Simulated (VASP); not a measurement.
CeZn2Ni in VASP: convergence with ENCUT

The system is CeZn2Ni.

```xyz
4
Lattice="3.8644 0.0000 0.0000 0.0000 3.8644 0.0000 0.0000 0.0000 4.9193" Properties=species:S:1:pos:R:3 pbc="T T T"
Ce   -0.0196   -0.0163    0.0215
Zn    0.0087    1.9372    2.4548
Zn    1.9609   -0.0132    2.4630
Ni    1.9460    1.9311   -0.0063
```

The cell comes from a database or a generator and needn't be the stable form of this composition.

The cell isn't the ideal one: atoms moved at random, drawn with an rms of 0.02 Å.

```yaml
Program: VASP 6.6.1
Task: single point
Functional: PBE
Potentials_or_basis: VASP PAW PBE potentials, release 64 (Ce, Zn, Ni)
Cutoff: 200 eV
k_mesh: 5 × 5 × 5
Occupations: methfessel-paxton, width 0.1 eV
Spin: collinear spin, ferromagnetic start
Starting_moments: "[1.0, 0.0, 0.0, 1.0] μB"
```

These are the settings of the first run; the series varies ENCUT, with any setting tied to it.

Hardware: 1 thread of Intel(R) Xeon(R) Platinum 8488C (Sapphire Rapids), with other jobs on the host.

Task: The values tried are 200 eV, 250 eV, 300 eV, 350 eV, 400 eV, 450 eV, 500 eV, 600 eV, 800 eV, loosest first. From which on does the largest site moment stay within 0.02 μB of the tightest run that finished?

Result: From 250 eV on.

```tsv
ENCUT	energy less the tightest run, at zero smearing (meV/atom)	largest force (eV/Å)	largest site moment (μB)	SCF cycles	CPU time (s)	peak memory (GiB)
200 eV	377.67	0.233	0.39	23	100	0.19
250 eV	11.07	0.277	0.35	29	170	0.21
300 eV	-5.43	0.275	0.35	31	360	0.26
350 eV	-3.90	0.277	0.34	34	360	0.28
400 eV	-2.07	0.276	0.35	31	490	0.32
450 eV	-1.02	0.276	0.35	32	610	0.36
500 eV	-0.95	0.276	0.35	32	550	0.39
600 eV	-1.06	0.276	0.35	33	850	0.48
800 eV	0.00	0.276	0.35	33	1400	0.67
```

Against the tightest run, the largest force stays within 0.005 eV/Å from 250 eV on. Not settled before the last step: the energy (to 1 meV/atom). The tightest run that finished is the yardstick and may itself not be fully converged.

Caveat, for the tightest run too: the magnetic or orbital state may not be the lowest. The state reached can hang on the start; a lower one may exist.
